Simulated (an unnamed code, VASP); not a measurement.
## Cross-check of Si54PN71 (P_N) between VASP and the unnamed code

Wanted: the spread between two codes on one cell, functional and k mesh. Of the first pair: The structure shown is the start of the unnamed-code relaxation below; VASP solves that cell, so the two are compared at the walk's first step.

Calculated with the unnamed code; plane waves, with VASP 6.6.1 beside it; PBEsol.

### 1. Set-up

The cell holds 126 atoms: 54 Si, 71 N and 1 P. Cell: a = 13.206 Å, b = 13.206 Å, c = 8.731 Å, α = 90.0°, β = 90.0°, γ = 120.0°. It derives from Si3N4 (Si3N4 (P6_3/m)). Nearest the centre at fractional (0.576, 0.453, 0.583): P126 at 0.05 Å, Si32 at 1.75 Å, Si35 at 1.76 Å, Si53 at 1.78 Å, N80 at 2.75 Å, N115 at 2.79 Å, N92 at 2.80 Å, N122 at 2.84 Å. The cell carries charge −1.

### 2. The unnamed code: relaxation, PBEsol

The unnamed code runs on its PAW soft_1 files.

The two programs are compared at the cell with which this relaxation starts, whose forces are those of its first step.

input.yaml

```yaml
crystal:
  lattice:
    - [11.43668588, 6.60297367, 0.0]
    - [-11.43668588, 6.60297367, 0.0]
    - [0.0, 0.0, 2.91025578]
  atoms:
    - { symbol: Si, position: [0.01950046, 0.80655545, 0.75] }
    - { symbol: Si, position: [0.3528338, 0.47322211, 0.75] }
    - { symbol: Si, position: [0.68616713, 0.13988878, 0.75] }
    - { symbol: Si, position: [0.21294502, 0.01950046, 0.25] }
    - { symbol: Si, position: [0.54627835, 0.68616713, 0.25] }
    - { symbol: Si, position: [0.87961168, 0.3528338, 0.25] }
    - { symbol: Si, position: [0.13988878, 0.45372165, 0.25] }
    - { symbol: Si, position: [0.47322211, 0.12038832, 0.25] }
    - { symbol: Si, position: [0.80655545, 0.78705498, 0.25] }
    - { symbol: Si, position: [0.19344455, 0.21294502, 0.75] }
    - { symbol: Si, position: [0.52677789, 0.87961168, 0.75] }
    - { symbol: Si, position: [0.86011122, 0.54627835, 0.75] }
    - { symbol: Si, position: [0.12038832, 0.6471662, 0.75] }
    - { symbol: Si, position: [0.45372165, 0.31383287, 0.75] }
    - { symbol: Si, position: [0.78705498, 0.98049954, 0.75] }
    - { symbol: Si, position: [0.31383287, 0.86011122, 0.25] }
    - { symbol: Si, position: [0.6471662, 0.52677789, 0.25] }
    - { symbol: Si, position: [0.98049954, 0.19344455, 0.25] }
    - { symbol: "N", position: [0.0, 0.66666667, 0.75] }
    - { symbol: "N", position: [0.33333333, 0.33333333, 0.75] }
    - { symbol: "N", position: [0.66666667, 0.0, 0.75] }
    - { symbol: "N", position: [0.0, 0.33333333, 0.25] }
    - { symbol: "N", position: [0.33333333, 0.0, 0.25] }
    - { symbol: "N", position: [0.66666667, 0.66666667, 0.25] }
    - { symbol: "N", position: [0.21345843, 0.45653274, 0.75] }
    - { symbol: "N", position: [0.54679176, 0.12319941, 0.75] }
    - { symbol: "N", position: [0.8801251, 0.78986608, 0.75] }
    - { symbol: "N", position: [0.09025902, 0.8801251, 0.25] }
    - { symbol: "N", position: [0.42359235, 0.54679176, 0.25] }
    - { symbol: "N", position: [0.75692569, 0.21345843, 0.25] }
    - { symbol: "N", position: [0.12319941, 0.57640765, 0.25] }
    - { symbol: "N", position: [0.45653274, 0.24307431, 0.25] }
    - { symbol: "N", position: [0.78986608, 0.90974098, 0.25] }
    - { symbol: "N", position: [0.21013392, 0.09025902, 0.75] }
    - { symbol: "N", position: [0.54346726, 0.75692569, 0.75] }
    - { symbol: "N", position: [0.87680059, 0.42359235, 0.75] }
    - { symbol: "N", position: [0.1198749, 0.21013392, 0.25] }
    - { symbol: "N", position: [0.45320824, 0.87680059, 0.25] }
    - { symbol: "N", position: [0.78654157, 0.54346726, 0.25] }
    - { symbol: "N", position: [0.24307431, 0.78654157, 0.75] }
    - { symbol: "N", position: [0.57640765, 0.45320824, 0.75] }
    - { symbol: "N", position: [0.90974098, 0.1198749, 0.75] }
  supercell: [1, 1, 3]
  defects: [{ substitution: { at: 82, symbol: P } }]
total_charge: -1
basis:
  ecutwfc: 420
  xc_grid: 2
hamiltonian:
  xc: pbesol
  pseudopotentials: { kind: paw, paw: { folder: soft_1 }, xc_functional: pbe }
kpoints:
  mp_grid: { grid: [1, 1, 1], shift: [0.25, 0.25, 0.25] }
magnetization:
  spin_polarized: true
  initial_magnetization: 1
  spin_locking: { lock_magnetization: hard }
scf:
  occupations: { method: fixed }
  max_iter: 80
output:
  forces: true
  charged_corrections: { epsilon: [4.29, 4.29, 4.37], static_epsilon: [8.29, 8.29, 8.25] }
relax:
  f_tol: 0.02
  max_steps: 80
  random_displacement: { amplitude: 0.05, seed: 8294 }
checkpoint:
  write: "../qm1_M1.relax.run"
  compress: false
  write_wavefunctions: true
  write_every: 100000
```

Command:

```console
$ dft run input.yaml --threads 4 --pin off --max-ram 15073MiB --backend cpu --events-out ev --progress --plain --runs-dir out
```

Numbers of over 12 decimals in the logs are rounded to 6 here.

Output:

```text
Engine: dft, aarch64-unknown-linux-gnu
Pseudopotentials: kind: paw
Pseudopotential: Si, paw, valence charge 4, recommended cutoff 420 eV (normal), soft_1/Si.paw
Pseudopotential: N, paw, valence charge 5, recommended cutoff 420 eV (normal), soft_1/N.paw
Pseudopotential: P, paw, valence charge 5, recommended cutoff 420 eV (normal), soft_1/P.paw
Functional definition: PBEsol
  exchange = pbesol_x
  correlation = pbesol_c
Crystal: 126 atoms, lattice volume = 1318.628 Å³
Basis set: ecut = 420 eV, 25805 PW (Γ), exchange–correlation on 180×180×120 points (8 copies of the dense FFT grid, shifted against one another)
Bands: 415, of which v1, the nominal top of the filled ones, is band 289 counted from 1 (288 counted from 0)
Symmetry: 1 space group operations
k-points: 1
Non-local potential: Si, projectors of the file, l = 0: 2, l = 1: 2, l = 2: 1
Non-local potential: N, projectors of the file, l = 0: 2, l = 1: 2, l = 2: 1
Non-local potential: P, projectors of the file, l = 0: 2, l = 1: 2, l = 2: 1
PAW form: soft (Blöchl's): semilocal exchange-correlation on the pseudo side does not see the compensation charge
PAW frozen core: Si, regenerated for the run's functional, and the local potential with it (the file was generated under x = pbe(κ = 0.804, μ = 0.219515), c = pbe(β = 0.066725))
PAW frozen core: N, regenerated for the run's functional, and the local potential with it (the file was generated under x = pbe(κ = 0.804, μ = 0.219515), c = pbe(β = 0.066725))
PAW frozen core: P, regenerated for the run's functional, and the local potential with it (the file was generated under x = pbe(κ = 0.804, μ = 0.219515), c = pbe(β = 0.066725))
PAW one-centre angular grid: Si, 110 points (default); XC on 64 Gauss nodes
PAW one-centre angular grid: N, 110 points (default); XC on 64 Gauss nodes
PAW one-centre angular grid: P, 110 points (default); XC on 64 Gauss nodes
Initial density: superposition of atomic densities (chi_scale 0.1, normalization cell, long waves kept (reshape's long-wave potential 0.19 eV rms))
Starting moments: Σ|m| = 1 μB on 126 of 126 sites
Initial wavefunctions: pseudopotential atomic-orbital guess
Functional: x = pbesol(κ = 0.804, μ = 0.123457), c = pbesol(β = 0.046)
SCF iter   1: F=—  HF=-61393.240013 eV  |F-HF|=—  |Δ(HF+E_count)|=         —  Δρ=7.28e-2 (↑7.27e-2 ↓7.28e-2)  dr2=2.98e2  dr2_m=1.14e-1  M=1.000 μB ∫|m|=1.028 μB  β_m=0.30  ethr=3.10e-3  ⟨swp⟩=7.0  Hψ=3170  notcnv=0  defer=246
preconditioner: auto → Resta (q_TF=auto, 2.377 Å⁻¹)  ε∞=3.6  [insulator: Δε(μ)=0.550 eV  Ē_g=15.298 eV  n_scr=282 (ndim 8)  ℏωp=24.6 eV  f_vac=0.009  ε∞_Penn≈3.6]
spin=Collinear: Resta preconditioning applied to the charge; magnetization (m = ρ↑ − ρ↓) channel mixes plain (no charge-response kernel on spin).
SCF iter   2: F=—  HF=-61321.772818 eV  |F-HF|=—  |Δ(HF+E_count)|=    7.15e1  Δρ=3.76e-2 (↑3.76e-2 ↓3.76e-2)  dr2=7.82e1  dr2_m=4.97e-2  M=1.000 μB ∫|m|=1.020 μB  β_m=0.44  ethr=3.10e-3  ⟨swp⟩=4.0  Hψ=1446  notcnv=0  defer=248
SCF iter   3: F=—  HF=-61299.366096 eV  |F-HF|=—  |Δ(HF+E_count)|=    2.24e1  Δρ=1.35e-2 (↑1.35e-2 ↓1.35e-2)  dr2=5.36e0  dr2_m=2.01e-3  M=1.000 μB ∫|m|=1.025 μB  β_m=0.66  ethr=3.10e-3  ⟨swp⟩=5.0  Hψ=2065  notcnv=0  defer=246
SCF iter   4: F=—  HF=-61298.478517 eV  |F-HF|=—  |Δ(HF+E_count)|=   8.88e-1  Δρ=2.43e-3 (↑2.43e-3 ↓2.38e-3)  dr2=2.02e-1  dr2_m=6.13e-4  M=1.000 μB ∫|m|=1.054 μB  β_m=0.75  ethr=9.29e-4  ⟨swp⟩=3.5  Hψ=1173  notcnv=0  defer=248
SCF iter   5: F=—  HF=-61298.500785 eV  |F-HF|=—  |Δ(HF+E_count)|=   2.23e-2  Δρ=6.49e-4 (↑6.49e-4 ↓6.49e-4)  dr2=2.85e-2  dr2_m=7.74e-5  M=1.000 μB ∫|m|=1.063 μB  β_m=0.81  ethr=3.49e-5  ⟨swp⟩=3.5  Hψ=1306  notcnv=0  defer=249
SCF iter   6: F=—  HF=-61298.508876 eV  |F-HF|=—  |Δ(HF+E_count)|=   8.09e-3  Δρ=3.36e-4 (↑3.36e-4 ↓3.29e-4)  dr2=7.58e-3  dr2_m=2.65e-5  M=1.000 μB ∫|m|=1.064 μB  β_m=0.80  ethr=4.94e-6  ⟨swp⟩=4.0  Hψ=1162  notcnv=0  defer=249
SCF iter   7: F=—  HF=-61298.512225 eV  |F-HF|=—  |Δ(HF+E_count)|=   3.35e-3  Δρ=8.29e-5 (↑8.29e-5 ↓8.15e-5)  dr2=5.83e-4  dr2_m=5.77e-7  M=1.000 μB ∫|m|=1.066 μB  β_m=0.90  ethr=1.31e-6  ⟨swp⟩=2.0  Hψ=1177  notcnv=0  defer=249
SCF iter   8: F=—  HF=-61298.512969 eV  |F-HF|=—  |Δ(HF+E_count)|=   7.44e-4  Δρ=5.55e-5 (↑5.55e-5 ↓5.02e-5)  dr2=1.85e-4  dr2_m=2.26e-6  M=1.000 μB ∫|m|=1.066 μB  β_m=0.84  ethr=1.01e-7  ⟨swp⟩=3.0  Hψ=1170  notcnv=0  defer=249
SCF iter   9: F=—  HF=-61298.513036 eV  |F-HF|=—  |Δ(HF+E_count)|=   6.65e-5  Δρ=1.52e-5 (↑1.52e-5 ↓1.42e-5)  dr2=1.62e-5  dr2_m=5.30e-8  M=1.000 μB ∫|m|=1.066 μB  β_m=0.83  ethr=3.21e-8  ⟨swp⟩=2.5  Hψ=1143  notcnv=0  defer=249
SCF iter  10: F=—  HF=-61298.513045 eV  |F-HF|=—  |Δ(HF+E_count)|=   9.18e-6  Δρ=1.10e-5 (↑1.10e-5 ↓7.02e-6)  dr2=9.54e-6  dr2_m=1.85e-7  M=1.000 μB ∫|m|=1.066 μB  β_m=0.70  ethr=1.73e-9  ⟨swp⟩=5.0  Hψ=2186  notcnv=0
[...]
- { symbol: N, position: [0.333220, 0.333812, 0.249346] }
    - { symbol: N, position: [0.666218, 0.00114248, 0.249835] }
    - { symbol: N, position: [-0.000138288, 0.334063, 0.083241] }
    - { symbol: N, position: [0.332566, -0.000423312, 0.082643] }
    - { symbol: N, position: [0.667011, 0.668896, 0.087137] }
    - { symbol: N, position: [0.213168, 0.455324, 0.250253] }
    - { symbol: N, position: [0.546380, 0.124113, 0.249629] }
    - { symbol: N, position: [0.882877, 0.794366, 0.248921] }
    - { symbol: N, position: [0.091708, 0.881036, 0.083273] }
    - { symbol: N, position: [0.422393, 0.547225, 0.082803] }
    - { symbol: N, position: [0.756218, 0.215330, 0.083071] }
    - { symbol: N, position: [0.125748, 0.576625, 0.083400] }
    - { symbol: N, position: [0.449796, 0.238742, 0.084347] }
    - { symbol: N, position: [0.789332, 0.911185, 0.082797] }
    - { symbol: N, position: [0.207271, 0.089276, 0.249280] }
    - { symbol: N, position: [0.541118, 0.756584, 0.250339] }
    - { symbol: N, position: [0.879483, 0.425081, 0.250592] }
    - { symbol: N, position: [0.116810, 0.208483, 0.084149] }
    - { symbol: N, position: [0.455002, 0.879520, 0.083190] }
    - { symbol: N, position: [0.794052, 0.546659, 0.085668] }
    - { symbol: N, position: [0.246951, 0.786489, 0.249432] }
    - { symbol: N, position: [0.581638, 0.453760, 0.240487] }
    - { symbol: N, position: [0.906875, 0.121075, 0.249288] }
    - { symbol: Si, position: [0.020585, 0.807946, 0.582831] }
    - { symbol: Si, position: [0.351748, 0.472270, 0.583427] }
    - { symbol: Si, position: [0.684599, 0.141677, 0.583211] }
    - { symbol: Si, position: [0.213149, 0.020004, 0.415302] }
    - { symbol: Si, position: [0.546729, 0.686246, 0.416433] }
    - { symbol: Si, position: [0.879698, 0.354071, 0.416958] }
    - { symbol: Si, position: [0.139726, 0.453539, 0.416314] }
    - { symbol: Si, position: [0.470237, 0.118059, 0.414882] }
    - { symbol: Si, position: [0.808278, 0.789307, 0.415886] }
    - { symbol: Si, position: [0.184683, 0.208420, 0.582930] }
    - { symbol: Si, position: [0.527379, 0.880442, 0.582918] }
    - { symbol: Si, position: [0.863635, 0.551139, 0.581315] }
    - { symbol: Si, position: [0.121665, 0.647286, 0.582676] }
    - { symbol: Si, position: [0.428787, 0.291153, 0.583415] }
    - { symbol: Si, position: [0.786264, 0.981964, 0.582635] }
    - { symbol: Si, position: [0.314526, 0.859125, 0.416854] }
    - { symbol: Si, position: [0.656238, 0.532346, 0.401225] }
    - { symbol: Si, position: [0.978018, 0.193769, 0.415346] }
    - { symbol: N, position: [0.00468803, 0.670006, 0.581183] }
[...]
- { symbol: P, position: [0.604589, 0.421385, 0.594555] }
[...]
- { symbol: Si, position: [0.021020, 0.808544, 0.916657] }
    - { symbol: Si, position: [0.352380, 0.472139, 0.916360] }
    - { symbol: Si, position: [0.685552, 0.141427, 0.916291] }
    - { symbol: Si, position: [0.213577, 0.019793, 0.750306] }
    - { symbol: Si, position: [0.546129, 0.686363, 0.749652] }
    - { symbol: Si, position: [0.879188, 0.355553, 0.749383] }
[...]
- { symbol: Si, position: [0.527236, 0.880293, 0.916651] }
    - { symbol: Si, position: [0.867655, 0.552797, 0.919154] }
    - { symbol: Si, position: [0.123711, 0.648222, 0.917406] }
    - { symbol: Si, position: [0.443449, 0.306268, 0.916862] }
    - { symbol: Si, position: [0.786350, 0.981805, 0.916573] }
    - { symbol: Si, position: [0.314262, 0.857514, 0.749408] }
    - { symbol: Si, position: [0.663969, 0.540623, 0.788798] }
    - { symbol: Si, position: [0.976622, 0.194020, 0.749796] }
[...]
- { symbol: N, position: [0.541825, 0.756844, 0.916781] }
    - { symbol: N, position: [0.878946, 0.426185, 0.916814] }
    - { symbol: N, position: [0.112923, 0.205096, 0.750153] }
    - { symbol: N, position: [0.454745, 0.878229, 0.749638] }
    - { symbol: N, position: [0.804623, 0.561007, 0.753247] }
    - { symbol: N, position: [0.247071, 0.785643, 0.917022] }
    - { symbol: N, position: [0.563957, 0.443223, 0.922991] }
    - { symbol: N, position: [0.907153, 0.121869, 0.917200] }
```

It took 9.8 min on 4 threads of Arm Neoverse V2, shared host; peak memory 5.5 GiB.

The column dr2 measures how far the density is from self-consistency, as an energy; F and HF (Harris–Foulkes) agree once it is small.

### 3. VASP: single point, PBEsol, start cell, pair 1

The same cell, functional and mesh now go to VASP, with its own data sets.

Lines of VASP's logs that name or quote its potential files are left out.

INCAR

```
SYSTEM = Si54PN71
PREC = Accurate
ENCUT = 520
EDIFF = 1E-06
NELM = 200
ISMEAR = 0
SIGMA = 0.01
LREAL = Auto
ALGO = Normal
GGA = PS
NELECT = 577
NBANDS = 384
ISPIN = 2
MAGMOM = 0 0 0 0 0 0 0 0 0 0 0 0.01 0 0 0 0 0.03 0 0 0 0 0 0 0 0 0 0 0 0 0.01 0 0 0 0 0 0 0 0 0 0 0 0 0 0 0 0 0 0 0 0.01 0 0 0.06 0 0 0 0 0 0 0.02 0 0 0 -0 -0 -0 0 0 -0 0 0 0 0 -0 0.03 0 0 0 0 0 -0 0 0 0 0 -0 0 0 0 0 -0 0 -0 0 0 0 0 0 0 0 0 0 0.01 0 -0 0 0.02 0 0 0 0 -0 -0 0 0 -0 -0 0 -0 0 -0 0.03 0 0.07 0 0
LORBIT = 11
LWAVE = .FALSE.
LCHARG = .FALSE.
ISIF = 2
ISYM = 0
NUPDOWN = 1
LASPH = .TRUE.
GGA_COMPAT = .FALSE.
NCORE = 4
```

POSCAR

```
Si54PN71
1.0
   11.4366858822      6.6029736727      0.0000000000
  -11.4366858822      6.6029736727      0.0000000000
    0.0000000000      0.0000000000      8.7307673276
Si N P
54 71 1
Direct
    0.0180268110      0.8036375283      0.2457354456
    0.3567065100      0.4750582785      0.2526530507
[... 9 atom lines left out ...]
    0.8623151643      0.5455562677      0.2541049276
[... 1 atom line left out ...]
    0.4567693197      0.3155775429      0.2459075955
[... 2 atom lines left out ...]
    0.6431788222      0.5242188356      0.0855205473
[... 2 atom lines left out ...]
    0.3570528988      0.4744032408      0.5838633431
[... 2 atom lines left out ...]
    0.5481793751      0.6905105554      0.4171744434
[... 2 atom lines left out ...]
    0.4702881116      0.1162064273      0.4177451836
    0.8081908536      0.7860908325      0.4120902396
    0.1899922602      0.2123464634      0.5802613688
[... 1 atom line left out ...]
    0.8628031102      0.5476462512      0.5878458110
[... 1 atom line left out ...]
    0.4541337096      0.3122565944      0.5783095358
[... 2 atom lines left out ...]
    0.6451651306      0.5240860860      0.4122642220
[... 2 atom lines left out ...]
    0.3536205921      0.4770122821      0.9189768435
[... 2 atom lines left out ...]
    0.5433334897      0.6838791877      0.7540490719
[... 2 atom lines left out ...]
    0.4732416392      0.1219361087      0.7552330457
    0.8084473544      0.7913247367      0.7488254760
[... 2 atom lines left out ...]
    0.8631231082      0.5502272189      0.9147753800
[... 1 atom line left out ...]
    0.4518351358      0.3130987032      0.9115101458
[... 2 atom lines left out ...]
    0.6492539576      0.5307908807      0.7522691596
[... 2 atom lines left out ...]
    0.3345766576      0.3354519112      0.2449981679
[... 3 atom lines left out ...]
    0.6662615465      0.6681002785      0.0884705744
[... 7 atom lines left out ...]
    0.4561966683      0.2394738322      0.0857099923
[... 6 atom lines left out ...]
    0.7877834720      0.5433136117      0.0886978167
[... 1 atom line left out ...]
    0.5804249411      0.4537871183      0.2506534555
[... 1 atom line left out ...]
    0.0019639547      0.6694273334      0.5876853440
    0.3363423782      0.3340976719      0.5873341721
[... 3 atom lines left out ...]
    0.6707148413      0.6688899245      0.4145249626
    0.2170986988      0.4564126948      0.5821307348
    0.5455287621      0.1261163511      0.5822143472
    0.8772357662      0.7882801885      0.5876260136
[... 1 atom line left out ...]
    0.4207786712      0.5479136660      0.4188072895
    0.7590030689      0.2178071260      0.4172369808
[... 1 atom line left out ...]
    0.4577342189      0.2465998025      0.4133880637
[... 1 atom line left out ...]
    0.2144501646      0.0920973245      0.5841051317
    0.5413360682      0.7565031214      0.5784285402
    0.8765573078      0.4265676820      0.5800542850
[... 2 atom lines left out ...]
    0.7893366823      0.5429150328      0.4133965395
[... 3 atom lines left out ...]
    0.3371024589      0.3333050301      0.9164462526
[... 3 atom lines left out ...]
    0.6656797431      0.6688006647      0.7539155212
[... 4 atom lines left out ...]
    0.4217967331      0.5484417258      0.7464766561
    0.7589358224      0.2169243460      0.7534653889
[... 1 atom line left out ...]
    0.4553528433      0.2438118405      0.7448641976
[... 6 atom lines left out ...]
    0.7864278683      0.5428697232      0.7556662264
[... 1 atom line left out ...]
    0.5747950572      0.4502490117      0.9124559963
[... 1 atom line left out ...]
    0.5795265254      0.4524415451      0.5852637928
```

KPOINTS

```
Points of the shifted mesh
1
Reciprocal
 0.2500000000  0.2500000000  0.2500000000 1
```

Potentials, in the order of the species: Si, N and P (PBE family, release 64).

Command:

```console
$ mpirun -np 16 vasp_std
```

Output:

```text
[banner, memory and clock lines left out]
running   16 mpi-ranks, on    1 nodes
[...]
|                                                                             |
|               ----> ADVICE to this user running VASP <----                  |
|                                                                             |
|     You enforced a specific xc type in the INCAR file but a different       |
|     [... a line on the potential file left out ...]
|     I HOPE YOU KNOW WHAT YOU ARE DOING!                                     |
|                                                                             |

 LDA part: xc-table for (Slater+PW92), standard interpolation
 POSCAR, INCAR and KPOINTS ok, starting setup
[...]
entering main loop
       N       E                     dE             d eps       ncg     rms          rms(c)
DAV:   1     0.272956141528E+04    0.27296E+04   -0.28456E+05  1544   0.139E+03
DAV:   2    -0.930596766796E+03   -0.36602E+04   -0.35124E+04  1880   0.300E+02
DAV:   3    -0.119294787361E+04   -0.26235E+03   -0.26010E+03  1872   0.820E+01
DAV:   4    -0.119882273508E+04   -0.58749E+01   -0.58467E+01  1944   0.126E+01
DAV:   5    -0.119897677951E+04   -0.15404E+00   -0.15374E+00  1864   0.196E+00BRMIX: very serious problems
 the old and the new charge density differ
 old charge density:   576.00000 new  577.00000
    0.876E+01
DAV:   6    -0.105835867994E+04    0.14062E+03   -0.51559E+02  1784   0.310E+01    0.408E+01
DAV:   7    -0.105578924819E+04    0.25694E+01   -0.27139E+01  1952   0.763E+00    0.187E+01
DAV:   8    -0.105485191945E+04    0.93733E+00   -0.25011E+00  1840   0.261E+00    0.723E+00
DAV:   9    -0.105470929658E+04    0.14262E+00   -0.31519E-01  1872   0.101E+00    0.262E+00
[...]
DAV:  18    -0.105472708774E+04   -0.56380E-05   -0.43546E-06  1560   0.324E-03    0.418E-03
DAV:  19    -0.105472708961E+04   -0.18714E-05   -0.14455E-06  1232   0.191E-03    0.233E-03
DAV:  20    -0.105472708995E+04   -0.33564E-06   -0.53494E-07  1224   0.115E-03
   1 F= -.10547271E+04 E0= -.10547271E+04  d E =-.809528E-15  mag=     1.0000
```

From OUTCAR (step 3):

```text
 magnetization (x)
# of ion       s       p       d       tot
------------------------------------------
    1        0.001   0.001   0.000   0.002
    2        0.000   0.000   0.000   0.001
    3        0.000   0.001   0.000   0.001
    4        0.001   0.000   0.000   0.001
    5        0.000   0.001   0.000   0.001
    6        0.001   0.001   0.000   0.002
[...]
124        0.012   0.006   0.000   0.018
  125        0.001   0.000   0.000   0.001
  126       -0.002  -0.004   0.000  -0.006
--------------------------------------------------
tot          0.130   0.164   0.000   0.295
```

The run ends at a pressure of 6.77 GPa, with forces up to 14 eV/Å.

(Continued in part 2 of 2.)

[Lines on the potential files, build, host, timing and source positions are cut from VASP's logs without a mark.]

[Logs are printed without paths, hosts, clocks, repeated set-up lines and the standing remarks that a program may print on its own settings, such as how far it seeks lower states.]

[Hosts, paths, dates, database ids (printed as entryN), source tags and the programs' standing remarks are cut or masked in the printed files.]

[VASP runs that did not converge can be left out without a line of their own.]
